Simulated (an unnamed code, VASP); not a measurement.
## Cross-check of Sn8P16O55 (V_O1) between VASP and the unnamed code

Aim: how closely do two programs agree when they are given the same cell, functional and k mesh? Of the first pair: The structure shown is the start of the unnamed-code relaxation below; VASP solves that cell, so the two are compared at the walk's first step.

Program: the unnamed code. Level of theory: plane waves, with VASP 6.6.1 beside it; PBEsol. Results are calculated unless marked as measured.

## (1) The structure

The cell holds 79 atoms: 8 Sn, 16 P and 55 O. Cell: a = 13.590 Å, b = 10.078 Å, c = 10.063 Å, α = 119.1°, β = 111.6°, γ = 89.7°. It derives from SnP2O7 (SnP2O7 (P-1)). Nearest the centre at fractional (0.580, 0.556, 0.467): P20 at 1.53 Å, Sn1 at 2.02 Å, O67 at 2.46 Å, O71 at 2.50 Å, O79 at 2.57 Å, O44 at 2.83 Å, O52 at 2.91 Å, O70 at 2.91 Å. The cell carries charge −1.

## (2) the unnamed code: relaxation, PBEsol

The unnamed code runs on its default PAW (the set named soft_2) files.

The two programs are compared at the cell with which this relaxation starts, whose forces are those of its first step.

input.yaml

```yaml
crystal:
  lattice:
    - [-4.79405596, 9.90479183, 7.97434324]
    - [5.1340544, -3.74162659, 7.82332992]
    - [5.06851155, 3.70418079, -7.86518711]
  atoms:
    - { symbol: Sn, position: [0.47326112, 0.48770827, 0.22837775] }
    - { symbol: Sn, position: [0.47326112, 0.98770827, 0.72837775] }
    - { symbol: Sn, position: [0.97326112, 0.48770827, 0.72837775] }
    - { symbol: Sn, position: [0.97326112, 0.98770827, 0.22837775] }
    - { symbol: Sn, position: [0.02673888, 0.01229173, 0.77162225] }
    - { symbol: Sn, position: [0.02673888, 0.51229173, 0.27162225] }
    - { symbol: Sn, position: [0.52673888, 0.01229173, 0.27162225] }
    - { symbol: Sn, position: [0.52673888, 0.51229173, 0.77162225] }
    - { symbol: P, position: [0.1388048, 0.20587547, 0.18276217] }
    - { symbol: P, position: [0.1388048, 0.70587547, 0.68276217] }
    - { symbol: P, position: [0.6388048, 0.20587547, 0.68276217] }
    - { symbol: P, position: [0.6388048, 0.70587547, 0.18276217] }
    - { symbol: P, position: [0.38167676, 0.29539679, 0.36116541] }
    - { symbol: P, position: [0.38167676, 0.79539679, 0.86116541] }
    - { symbol: P, position: [0.88167676, 0.29539679, 0.86116541] }
    - { symbol: P, position: [0.88167676, 0.79539679, 0.36116541] }
    - { symbol: P, position: [0.11832324, 0.20460321, 0.63883459] }
    - { symbol: P, position: [0.11832324, 0.70460321, 0.13883459] }
    - { symbol: P, position: [0.61832324, 0.20460321, 0.13883459] }
    - { symbol: P, position: [0.61832324, 0.70460321, 0.63883459] }
    - { symbol: P, position: [0.3611952, 0.29412453, 0.81723783] }
    - { symbol: P, position: [0.3611952, 0.79412453, 0.31723783] }
    - { symbol: P, position: [0.8611952, 0.29412453, 0.31723783] }
    - { symbol: P, position: [0.8611952, 0.79412453, 0.81723783] }
    - { symbol: O, position: [0.38244246, 0.32553944, 0.2267185] }
    - { symbol: O, position: [0.38244246, 0.82553944, 0.7267185] }
    - { symbol: O, position: [0.88244246, 0.32553944, 0.7267185] }
    - { symbol: O, position: [0.88244246, 0.82553944, 0.2267185] }
    - { symbol: O, position: [0.36769669, 0.41585499, 0.98953469] }
    - { symbol: O, position: [0.36769669, 0.91585499, 0.48953469] }
    - { symbol: O, position: [0.86769669, 0.41585499, 0.48953469] }
    - { symbol: O, position: [0.86769669, 0.91585499, 0.98953469] }
    - { symbol: O, position: [0.43911721, 0.16736697, 0.36824172] }
    - { symbol: O, position: [0.43911721, 0.66736697, 0.86824172] }
    - { symbol: O, position: [0.93911721, 0.16736697, 0.86824172] }
    - { symbol: O, position: [0.93911721, 0.66736697, 0.36824172] }
    - { symbol: O, position: [0.25897845, 0.23072713, 0.31210737] }
    - { symbol: O, position: [0.25897845, 0.73072713, 0.81210737] }
    - { symbol: O, position: [0.75897845, 0.23072713, 0.81210737] }
    - { symbol: O, position: [0.75897845, 0.73072713, 0.31210737] }
    - { symbol: O, position: [0.06917027, 0.15175757, 0.2422169] }
    - { symbol: O, position: [0.06917027, 0.65175757, 0.7422169] }
    - { symbol: O, position: [0.56917027, 0.15175757, 0.7422169] }
    - { symbol: O, position: [0.56917027, 0.65175757, 0.2422169] }
    - { symbol: O, position: [0.1225848, 0.36178718, 0.19702219] }
    - { symbol: O, position: [0.1225848, 0.86178718, 0.69702219] }
    - { symbol: O, position: [0.6225848, 0.36178718, 0.69702219] }
    - { symbol: O, position: [0.6225848, 0.86178718, 0.19702219] }
    - { symbol: O, position: [0.08003706, 0.05585704, 0.46661837] }
    - { symbol: O, position: [0.08003706, 0.55585704, 0.96661837] }
    - { symbol: O, position: [0.58003706, 0.05585704, 0.96661837] }
    - { symbol: O, position: [0.41996294, 0.44414296, 0.53338163] }
    - { symbol: O, position: [0.41996294, 0.94414296, 0.03338163] }
    - { symbol: O, position: [0.91996294, 0.44414296, 0.03338163] }
    - { symbol: O, position: [0.91996294, 0.94414296, 0.53338163] }
    - { symbol: O, position: [0.3774152, 0.13821282, 0.80297781] }
    - { symbol: O, position: [0.3774152, 0.63821282, 0.30297781] }
    - { symbol: O, position: [0.8774152, 0.13821282, 0.30297781] }
    - { symbol: O, position: [0.8774152, 0.63821282, 0.80297781] }
    - { symbol: O, position: [0.43082973, 0.34824243, 0.7577831] }
    - { symbol: O, position: [0.43082973, 0.84824243, 0.2577831] }
    - { symbol: O, position: [0.93082973, 0.34824243, 0.2577831] }
    - { symbol: O, position: [0.93082973, 0.84824243, 0.7577831] }
    - { symbol: O, position: [0.24102155, 0.26927287, 0.68789263] }
    - { symbol: O, position: [0.24102155, 0.76927287, 0.18789263] }
    - { symbol: O, position: [0.74102155, 0.26927287, 0.18789263] }
    - { symbol: O, position: [0.74102155, 0.76927287, 0.68789263] }
    - { symbol: O, position: [0.06088279, 0.33263303, 0.63175828] }
    - { symbol: O, position: [0.06088279, 0.83263303, 0.13175828] }
    - { symbol: O, position: [0.56088279, 0.33263303, 0.13175828] }
    - { symbol: O, position: [0.56088279, 0.83263303, 0.63175828] }
    - { symbol: O, position: [0.13230331, 0.08414501, 0.01046531] }
    - { symbol: O, position: [0.13230331, 0.58414501, 0.51046531] }
    - { symbol: O, position: [0.63230331, 0.08414501, 0.51046531] }
    - { symbol: O, position: [0.63230331, 0.58414501, 0.01046531] }
    - { symbol: O, position: [0.11755754, 0.17446056, 0.7732815] }
    - { symbol: O, position: [0.11755754, 0.67446056, 0.2732815] }
    - { symbol: O, position: [0.61755754, 0.17446056, 0.2732815] }
    - { symbol: O, position: [0.61755754, 0.67446056, 0.7732815] }
  host:
    repeats: [1, 1, 1]
    atoms:
      - { symbol: Sn, position: [0.47326112, 0.48770827, 0.22837775] }
      - { symbol: Sn, position: [0.47326112, 0.98770827, 0.72837775] }
      # ... 78 more atoms of the perfect host
total_charge: -1
basis:
  ecutwfc: 420
  xc_grid: 2
hamiltonian:
  xc: pbesol
kpoints:
  mp_grid: { grid: [1, 1, 1], shift: [0.25, 0.25, 0.25] }
magnetization:
  spin_polarized: true
  initial_magnetization: 1
  spin_locking: { lock_magnetization: hard }
scf:
  occupations: { method: fixed }
  max_iter: 60
output:
  forces: true
  charged_corrections:
    epsilon: [2.8, 2.77, 2.75]
    static_epsilon: [[6.3, 0.2, -0.02], [0.2, 6.28, -0.03], [-0.02, -0.03, 6.1]]
    defect_position: [0.580037, 0.555857, 0.466618]
relax:
  f_tol: 0.02
  max_steps: 80
  random_displacement: { amplitude: 0.05, seed: 750 }
checkpoint:
  write: "../qm1_M1.relax.run"
  compress: false
  write_wavefunctions: true
  write_every: 100000
```

Launch:

```
$ dft run input.yaml --threads 4 --pin off --max-ram 15073MiB --backend cpu --events-out ev --progress --plain --runs-dir out
```

Numbers of over 12 decimals in the logs are rounded to 6 here.

Output:

```text
Engine: dft, aarch64-unknown-linux-gnu
Pseudopotentials: kind: paw
Pseudopotential: Sn, paw, valence charge 14, recommended cutoff 420 eV (normal), Sn.paw
Pseudopotential: P, paw, valence charge 5, recommended cutoff 420 eV (normal), P.paw
Pseudopotential: O, paw, valence charge 6, recommended cutoff 420 eV (normal), O.paw
Functional definition: PBEsol
  exchange = pbesol_x
  correlation = pbesol_c
Crystal: 79 atoms, lattice volume = 1093.435 Å³
Basis set: ecut = 420 eV, 21345 PW (Γ), exchange–correlation on 192×144×144 points (8 copies of the dense FFT grid, shifted against one another)
Bands: 341, of which v1, the nominal top of the filled ones, is band 262 counted from 1 (261 counted from 0)
Symmetry: 1 space group operations
k-points: 1
Non-local potential: Sn, projectors of the file, l = 0: 2, l = 1: 2, l = 2: 2, l = 3: 2
Non-local potential: P, projectors of the file, l = 0: 2, l = 1: 2, l = 2: 2
Non-local potential: O, projectors of the file, l = 0: 2, l = 1: 2, l = 2: 1
PAW form: soft (Blöchl's): semilocal exchange-correlation on the pseudo side does not see the compensation charge
PAW frozen core: Sn, regenerated for the run's functional, and the local potential with it (the file was generated under x = pbe(κ = 0.804, μ = 0.219515), c = pbe(β = 0.066725))
PAW frozen core: P, regenerated for the run's functional, and the local potential with it (the file was generated under x = pbe(κ = 0.804, μ = 0.219515), c = pbe(β = 0.066725))
PAW frozen core: O, regenerated for the run's functional, and the local potential with it (the file was generated under x = pbe(κ = 0.804, μ = 0.219515), c = pbe(β = 0.066725))
PAW one-centre angular grid: Sn, 590 points (default); XC on 64 Gauss nodes
PAW one-centre angular grid: P, 110 points (default); XC on 64 Gauss nodes
PAW one-centre angular grid: O, 110 points (default); XC on 64 Gauss nodes
Initial density: superposition of atomic densities (chi_scale 0.1, normalization cell, long waves kept (reshape's long-wave potential 0.31 eV rms))
Starting moments: Σ|m| = 1 μB on 79 of 79 sites
Initial wavefunctions: pseudopotential atomic-orbital guess
Functional: x = pbesol(κ = 0.804, μ = 0.123457), c = pbesol(β = 0.046)
SCF iter   1: F=—  HF=-90327.592583 eV  |F-HF|=—  |Δ(HF+E_count)|=         —  Δρ=4.98e-2 (↑4.96e-2 ↓4.98e-2)  dr2=9.56e1  dr2_m=1.10e-1  M=1.000 μB ∫|m|=1.086 μB  β_m=0.30  ethr=3.10e-3  ⟨swp⟩=5.0  Hψ=2408  notcnv=0  defer=146
preconditioner: auto → Resta (q_TF=auto, 2.413 Å⁻¹)  ε∞=2.8  [insulator: Δε(μ)=1.310 eV  Ē_g=19.076 eV  n_scr=266 (ndim 8)  ℏωp=25.7 eV  f_vac=0.146  ε∞_Penn≈2.8]
spin=Collinear: Resta preconditioning applied to the charge; magnetization (m = ρ↑ − ρ↓) channel mixes plain (no charge-response kernel on spin).
SCF iter   2: F=—  HF=-90306.218581 eV  |F-HF|=—  |Δ(HF+E_count)|=    2.14e1  Δρ=2.73e-2 (↑2.71e-2 ↓2.73e-2)  dr2=2.60e1  dr2_m=5.56e-2  M=1.000 μB ∫|m|=1.080 μB  β_m=0.44  ethr=3.10e-3  ⟨swp⟩=3.0  Hψ=1163  notcnv=0  defer=148
SCF iter   3: F=—  HF=-90299.638483 eV  |F-HF|=—  |Δ(HF+E_count)|=    6.58e0  Δρ=1.03e-2 (↑1.01e-2 ↓1.03e-2)  dr2=2.37e0  dr2_m=4.89e-3  M=1.000 μB ∫|m|=1.085 μB  β_m=0.62  ethr=3.10e-3  ⟨swp⟩=3.5  Hψ=1088  notcnv=0  defer=150
SCF iter   4: F=—  HF=-90299.214274 eV  |F-HF|=—  |Δ(HF+E_count)|=   4.24e-1  Δρ=1.50e-3 (↑1.48e-3 ↓1.50e-3)  dr2=9.40e-2  dr2_m=2.77e-4  M=1.000 μB ∫|m|=1.100 μB  β_m=0.67  ethr=4.53e-4  ⟨swp⟩=4.0  Hψ=1286  notcnv=0  defer=155
SCF iter   5: F=—  HF=-90299.248408 eV  |F-HF|=—  |Δ(HF+E_count)|=   3.41e-2  Δρ=7.08e-4 (↑7.08e-4 ↓6.96e-4)  dr2=2.00e-2  dr2_m=1.56e-5  M=1.000 μB ∫|m|=1.103 μB  β_m=0.69  ethr=1.80e-5  ⟨swp⟩=3.0  Hψ=882  notcnv=0  defer=155
SCF iter   6: F=—  HF=-90299.257741 eV  |F-HF|=—  |Δ(HF+E_count)|=   9.33e-3  Δρ=3.70e-4 (↑3.67e-4 ↓3.70e-4)  dr2=5.44e-3  dr2_m=3.10e-6  M=1.000 μB ∫|m|=1.104 μB  β_m=0.70  ethr=3.83e-6  ⟨swp⟩=3.0  Hψ=962  notcnv=0  defer=155
SCF iter   7: F=—  HF=-90299.261293 eV  |F-HF|=—  |Δ(HF+E_count)|=   3.55e-3  Δρ=9.00e-5 (↑9.00e-5 ↓8.92e-5)  dr2=4.54e-4  dr2_m=1.52e-6  M=1.000 μB ∫|m|=1.104 μB  β_m=0.74  ethr=1.04e-6  ⟨swp⟩=2.5  Hψ=1028  notcnv=0  defer=155
SCF iter   8: F=—  HF=-90299.262006 eV  |F-HF|=—  |Δ(HF+E_count)|=   7.14e-4  Δρ=4.68e-5 (↑4.68e-5 ↓4.68e-5)  dr2=9.43e-5  dr2_m=2.30e-7  M=1.000 μB ∫|m|=1.104 μB  β_m=0.71  ethr=8.67e-8  ⟨swp⟩=3.0  Hψ=1118  notcnv=0  defer=155
SCF iter   9: F=-90299.262112 eV  HF=-90299.262095 eV  |F-HF|=1.66e-5  |Δ(HF+E_count)|=   8.86e-5  Δρ=1.52e-5 (↑1.52e-5 ↓1.52e-5)  dr2=9.89e-6  dr2_m=5.10e-9  M=1.000 μB ∫|m|=1.104 μB  ethr=1.91e-9  ⟨swp⟩=3.5  Hψ=2433  notcnv=0
SCF 1 converged in 9 iterations: F = -90299.262112 eV  dr2 = 9.89e-6
  greatest PAW one-centre occupation: 0.997 electrons in one spin orbital (limit 2), on the Sn atom at site 0 (counted from 0), in its partial waves of l = 2
[...]
--- Relaxed structure (13 steps of the walk, 9 accepted, 0 SCFs on fresh bases) ---
  F+E_penalty+E_count = -90303.10205351 eV   max|allowed force component| = 9.270e-3 eV/Å
  atoms:
    - { symbol: Sn, position: [0.477048, 0.491209, 0.247799] }
    - { symbol: Sn, position: [0.474371, 0.986733, 0.727215] }
    - { symbol: Sn, position: [0.973884, 0.489730, 0.728472] }
    - { symbol: Sn, position: [0.971669, 0.987171, 0.227104] }
    - { symbol: Sn, position: [0.029273, 0.014397, 0.775273] }
    - { symbol: Sn, position: [0.028055, 0.513513, 0.272018] }
    - { symbol: Sn, position: [0.525842, 0.00973985, 0.270822] }
    - { symbol: Sn, position: [0.528133, 0.512645, 0.770205] }
    - { symbol: P, position: [0.139570, 0.206203, 0.185288] }
    - { symbol: P, position: [0.139994, 0.707353, 0.682540] }
    - { symbol: P, position: [0.640132, 0.205423, 0.682970] }
    - { symbol: P, position: [0.639858, 0.709401, 0.180869] }
    - { symbol: P, position: [0.378138, 0.283169, 0.357102] }
    - { symbol: P, position: [0.381379, 0.795268, 0.859891] }
    - { symbol: P, position: [0.883470, 0.296667, 0.862237] }
    - { symbol: P, position: [0.882681, 0.796112, 0.363656] }
    - { symbol: P, position: [0.120965, 0.207108, 0.639878] }
    - { symbol: P, position: [0.117921, 0.708616, 0.137939] }
    - { symbol: P, position: [0.617282, 0.199835, 0.133587] }
    - { symbol: P, position: [0.611654, 0.691502, 0.618880] }
    - { symbol: P, position: [0.364785, 0.297596, 0.824261] }
    - { symbol: P, position: [0.357827, 0.797655, 0.316955] }
    - { symbol: P, position: [0.861544, 0.293607, 0.318073] }
    - { symbol: P, position: [0.858144, 0.794916, 0.815802] }
    - { symbol: O, position: [0.372593, 0.299377, 0.213237] }
    - { symbol: O, position: [0.379191, 0.826258, 0.724969] }
    - { symbol: O, position: [0.884910, 0.326603, 0.728067] }
    - { symbol: O, position: [0.884443, 0.825942, 0.229672] }
    - { symbol: O, position: [0.370288, 0.415365, 0.994864] }
    - { symbol: O, position: [0.369646, 0.925825, 0.490996] }
    - { symbol: O, position: [0.866149, 0.415209, 0.489466] }
    - { symbol: O, position: [0.862628, 0.912424, 0.988901] }
    - { symbol: O, position: [0.435076, 0.156426, 0.371631] }
    - { symbol: O, position: [0.438684, 0.666722, 0.864757] }
    - { symbol: O, position: [0.942773, 0.171210, 0.872523] }
    - { symbol: O, position: [0.940535, 0.668029, 0.370620] }
    - { symbol: O, position: [0.255450, 0.228067, 0.322580] }
    - { symbol: O, position: [0.258549, 0.729395, 0.812524] }
    - { symbol: O, position: [0.761390, 0.230092, 0.811432] }
    - { symbol: O, position: [0.760278, 0.733200, 0.313133] }
    - { symbol: O, position: [0.062415, 0.148863, 0.231849] }
    - { symbol: O, position: [0.067127, 0.651900, 0.736531] }
    - { symbol: O, position: [0.572876, 0.153936, 0.746750] }
    - { symbol: O, position: [0.568910, 0.654651, 0.235753] }
    - { symbol: O, position: [0.125172, 0.363672, 0.201932] }
    - { symbol: O, position: [0.124931, 0.864411, 0.699214] }
    - { symbol: O, position: [0.624832, 0.361241, 0.696721] }
    - { symbol: O, position: [0.626112, 0.867458, 0.196805] }
[...]
- { symbol: O, position: [0.137171, 0.088584, 0.014193] }
    - { symbol: O, position: [0.134809, 0.587776, 0.510376] }
    - { symbol: O, position: [0.633153, 0.083094, 0.510571] }
    - { symbol: O, position: [0.637529, 0.591637, 0.00948188] }
    - { symbol: O, position: [0.117610, 0.175380, 0.772301] }
    - { symbol: O, position: [0.116912, 0.676380, 0.271131] }
    - { symbol: O, position: [0.613695, 0.175427, 0.271264] }
    - { symbol: O, position: [0.614988, 0.672558, 0.766321] }
```

Run time: 7.7 min. Hardware: 4 threads of Arm Neoverse V2, shared host; peak memory 4 GiB.

Reading the cycles: dr2 is the Hartree energy of the density residual (eV), the measure of convergence; HF is the Harris–Foulkes estimate of the energy, which meets the free energy F at convergence.

[end of part 1 of 2]

[Lines on the potential files, build, host, timing and source positions are cut from VASP's logs without a mark.]

[Logs are printed without paths, hosts, clocks, repeated set-up lines and the standing remarks that a program may print on its own settings, such as how far it seeks lower states.]

[Hosts, paths, dates, database ids (printed as entryN), source tags and the programs' standing remarks are cut or masked in the printed files.]

[VASP runs that did not converge can be left out without a line of their own.]
